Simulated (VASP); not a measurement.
Crystal: CoIr.

```
CELL_PARAMETERS angstrom
2.67464 0.00000 0.00000
-1.33732 2.31631 0.00000
0.00000 0.00000 4.10252
ATOMIC_POSITIONS crystal
Ir 0.66667 0.33333 0.50000
Co 0.00000 0.00000 0.00000
```

The cell comes from a database or a generator and needn't be the stable form of this composition.

- Program: VASP 6.6.1
- Task: relaxation of cell and atoms
- Functional: r2SCAN
- Dispersion: rVV10
- Potentials or basis: VASP PAW PBE potentials, release 64 (Ir, Co)
- Cutoff: 600 eV
- k mesh: 11 × 11 × 7
- Occupations: methfessel-paxton, width 0.1 eV
- Spin: collinear spin, ferromagnetic start
- Starting moments: [0.6, 2.0] μB

At the start: pressure 3.0 GPa; volume 12.71 Å³/atom.

Question: Where does the relaxation end?

Answer: Over 10 steps the energy falls by 6.8 meV/atom and the volume is 12.84 Å³/atom (+1.0 %); space group P-6m2 (No. 187, to 0.05 Å); moment 2.51 μB per cell.

Step by step:
| step | energy change (eV) | largest force (eV/Å) | pressure (GPa) | volume (Å³) |
| --- | --- | --- | --- | --- |
| 1 | 0.0000 | 0.0000 | 2.96 | 25.42 |
| 2 | 0.0011 | 0.0000 | -6.32 | 26.28 |
| 3 | -0.0118 | 0.0000 | -1.83 | 25.83 |
| 4 | -0.0106 | 0.0000 | 2.33 | 25.49 |
| 5 | -0.0136 | 0.0000 | -0.09 | 25.68 |
| 6 | -0.0136 | 0.0000 | -0.07 | 25.69 |
| 7 | -0.0131 | 0.0000 | -1.03 | 25.76 |
| 8 | -0.0136 | 0.0000 | -0.20 | 25.69 |
| 9 | -0.0136 | 0.0000 | 0.10 | 25.66 |
| 10 | -0.0136 | 0.0000 | 0.01 | 25.68 |

Final structure:
```
CELL_PARAMETERS angstrom
2.66355 0.00000 0.00000
-1.33177 2.30670 0.00000
0.00000 0.00000 4.17963
ATOMIC_POSITIONS crystal
Ir 0.66667 0.33333 0.50000
Co 0.00000 0.00000 0.00000
```

Caveat: the PAW data sets were made with another functional, which shifts forces and pressure a little; pairwise dispersion overbinds metals, which lowers pressure and volume.

The VASP run behind this (2 atoms in its input) took 24 min of wall time on one MPI rank of Intel Xeon Platinum 8259CL (Skylake/Cascade Lake). Launch command: `mpirun -np 1 vasp_std > vasp.out`. The host was shared, so the time is rough.
